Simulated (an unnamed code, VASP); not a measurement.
# Cross-check of BeTe between VASP and the unnamed code, part 2 of 2

Wanted: the spread between two codes on one cell, functional and k mesh.  The cell comes out of the VASP series on this material, whose earlier steps may have relaxed, scaled or displaced it; both programs get it as it stands.

VASP 6.6.1 and the unnamed code.

So far. Step 4 (Side by side): The walks stopped with 0.00 GPa left in the unnamed code and 0.01 GPa in VASP; each walk ends within a tolerance, so the volume difference is uncertain by about these residues over the bulk modulus, most in soft cells.

### Step 5. The unnamed code: relaxation of cell and atoms, HSE06

Level of this step: the unnamed code beside VASP: Kohn-Sham DFT, plane waves, HSE06 (unnamed code).

The relaxed volume is the usual yardstick between codes: its relative difference is about their pressure difference at one cell divided by the bulk modulus. The cell compared in this pair holds 44.84 Å³, against 45.04 Å³ for the pair before.

The cell comes out of the VASP series on this material, whose earlier steps may have relaxed, scaled or displaced it; both programs get it as it stands.

input.yaml

```yaml
crystal:
  lattice:
    - [0.0, 2.8198012106, 2.8198012106]
    - [2.8198012106, 0.0, 2.8198012106]
    - [2.8198012106, 2.8198012106, 0.0]
  atoms:
    - { symbol: Te, position: [0.25, 0.25, 0.25] }
    - { symbol: Be, position: [0.0, 0.0, 0.0] }
hamiltonian:
  xc: { exchange: pbe, correlation: pbe, exx: { coeff: 0.25, omega: 0.2 } }
  pseudopotentials: { kind: paw }
kpoints:
  mp_grid: { grid: [4, 4, 4] }
scf:
  occupations: { method: gaussian, width: 0.03 }
relax:
  f_tol: 0.01
  max_steps: 60
  cell: { stress_tol: 0.05 }
output:
  forces: true
  stress: true
```

Started as:

```sh
$ dft run input.yaml --threads 4 --pin off --max-ram 9216MiB --backend cpu --events-out ev --progress --plain --runs-dir out
```

Numbers of over 12 decimals in the logs are rounded to 6 here.

The log of the run:

```text
[...]
Crystal: 2 atoms, lattice volume = 44.842 Å³
Basis set: ecut = 420 eV, 893 PW (Γ), exchange–correlation on 54×54×54 points (8 copies of the dense FFT grid, shifted against one another)
Bands: 13, of which v1, the nominal top of the filled ones, is band 9 counted from 1 (8 counted from 0)
Symmetry: 24 space group operations
[...]
k-points: 8 of 64 (time reversal used)
[...]
guard bands above this table: 2 of the run's 13 bands. The solve was not asked for them (output.publish_guard_bands: true or output.eigenvalues: true publishes all)
--- Relaxed structure (3 steps of the walk, 3 accepted, 1 SCFs on fresh bases) ---
[...]
cell:  # Å, volume = 44.9352 Å³
    - [0, 2.821751, 2.821751]
    - [2.821751, 0, 2.821751]
    - [2.821751, 2.821751, 0]
  atoms:
    - { symbol: Te, position: [0.250000, 0.250000, 0.250000] }
    - { symbol: Be, position: [0, 0, 0] }
[key lines of the parts left out:]
Free energy (F): -7078.117926 eV
Fermi energy:    8.224679 eV
P = ⅓ Tr σ = -0.0001 GPa (-0.001 kbar)
```

Run time: 19 s. Hardware: 4 threads of Intel Xeon Platinum 8375C at 2.90GHz (Ice Lake), shared host; peak memory 0.72 GiB; 64 s of CPU time.

### Step 6. VASP: relaxation of cell and atoms, HSE06

The same cell, functional, mesh and smearing now go to VASP, with its own data sets and cutoff.

INCAR

```
SYSTEM = BeTe
PREC = Accurate
ENCUT = 450
EDIFF = 1E-06
NELM = 100
ISMEAR = 0
SIGMA = 0.03
LREAL = .FALSE.
ALGO = Normal
LHFCALC = .TRUE.
AEXX = 0.25
GGA = PE
HFSCREEN = 0.2
LASPH = .TRUE.
NBANDS = 10
PRECFOCK = Fast
LORBIT = 11
LWAVE = .FALSE.
LCHARG = .FALSE.
KPAR = 2
IBRION = 2
NSW = 50
ISIF = 3
EDIFFG = -0.004
```

POSCAR

```
BeTe
1.0
    0.0000000000      2.8198012106      2.8198012106
    2.8198012106      0.0000000000      2.8198012106
    2.8198012106      2.8198012106      0.0000000000
Te Be
1 1
Direct
    0.2500000000      0.2500000000      0.2500000000
    0.0000000000      0.0000000000      0.0000000000
```

KPOINTS

```
Automatic mesh
0
Gamma
4 4 4
0 0 0
```

Potentials, in the order of the species: Te and Be (PBE family, release 64).

Started as:

```sh
$ mpirun -np 2 vasp_std
```

The log of the run:

```text
[banner, memory and clock lines left out]
running    2 mpi-ranks, on    1 nodes
[...]
LDA part: xc-table for (Slater+PW92), standard interpolation
 found WAVECAR, reading the header
 POSCAR, INCAR and KPOINTS ok, starting setup
[...]
reading WAVECAR
 the WAVECAR file was read successfully
 initial charge from wavefunction
 entering main loop
       N       E                     dE             d eps       ncg     rms          rms(c)
DAV:   1    -0.869942285045E+01   -0.86994E+01   -0.10865E+00   164   0.696E+00    0.104E+01
DAV:   2    -0.870466730401E+01   -0.52445E-02   -0.13080E-02   176   0.958E-01    0.666E+00
DAV:   3    -0.870443987406E+01    0.22743E-03   -0.26749E-04   192   0.115E-01    0.404E+00
DAV:   4    -0.870434454938E+01    0.95325E-04   -0.38596E-05   192   0.444E-02    0.241E+00
[...]
DAV:   9    -0.870432169692E+01   -0.18827E-05   -0.45543E-07   160   0.450E-03    0.181E-01
DAV:  10    -0.870432298672E+01   -0.12898E-05   -0.20929E-07   100   0.318E-03    0.108E-01
DAV:  11    -0.870432375696E+01   -0.77024E-06   -0.10380E-07   100   0.233E-03
   1 F= -.87043238E+01 E0= -.87043238E+01  d E =-.870432E+01
[...]
reached required accuracy - stopping structural energy minimisation
```

Parts of OUTCAR (step 6):

```text
  Total        0.0040464      0.0040464      0.0040464     -0.0000000      0.0000000     -0.0000000
  in kB        0.1445738      0.1445738      0.1445738     -0.0000000      0.0000000     -0.0000000
  external PRESSURE =       0.1445738 kB  Pullay stress =       0.0000000 kB

 POSITION                                       TOTAL-FORCE (eV/Angst)
 -----------------------------------------------------------------------------------
      1.40990      1.40990      1.40990         0.000000      0.000000      0.000000
      0.00000      0.00000      0.00000        -0.000000     -0.000000     -0.000000
 -----------------------------------------------------------------------------------
    total drift:                                0.000000      0.000001      0.000000

  FREE ENERGIE OF THE ION-ELECTRON SYSTEM (eV)
  ---------------------------------------------------
  free  energy   TOTEN  =        -8.7043237570 eV

  energy  without entropy=       -8.7043237570  energy(sigma->0) =       -8.70432376

[... 1 part as in an earlier step ...]

[... 3 further parts left out ...]
[key lines of the parts left out:]
E-fermi :   4.7486
```

The k-mesh is coarse for exact exchange; levels may shift by about 0.1 eV on a finer one.

### Step 7. Side by side

What differs besides the data sets and the points named for the pairs above, as far as they apply: exact exchange at q = 0 is treated differently, which shows on coarse meshes; the cutoff is 420 eV in the unnamed code and 450 eV in VASP; VASP takes a coarser grid for exact exchange (PRECFOCK = Fast). Total energies have different zeros and are not compared.

The two programs side by side:

| quantity | unnamed code | VASP | difference |
| --- | --- | --- | --- |
| volume (Å³) | 44.94 | 44.84 | +0.21 % |
| edge a after relaxation, in the typed setting (Å) | 3.991 | 3.988 | +0.07 % |

The walks stopped with 0.00 GPa left in the unnamed code and 0.01 GPa in VASP; each walk ends within a tolerance, so the volume difference is uncertain by about these residues over the bulk modulus, most in soft cells.

### Step 8. Summary of results

* difference in volume (relaxation of cell and atoms, r2SCAN with rVV10): -0.52 %
* difference in volume (relaxation of cell and atoms, HSE06): 0.21 %

The difference in volume is -0.52 % (relaxation of cell and atoms, r2SCAN with rVV10), within the 1.2 % picked in this series as the mark of a large difference, as far as the stopping tolerances let one tell. Differences of this kind measure data sets and numerical settings, not the functional's error against experiment.

[Lines on the potential files, build, host, timing and source positions are cut from VASP's logs without a mark.]

[Logs are printed without paths, hosts, clocks, repeated set-up lines and the standing remarks that a program may print on its own settings, such as how far it seeks lower states.]

[Hosts, paths, dates, database ids (printed as entryN), source tags and the programs' standing remarks are cut or masked in the printed files.]
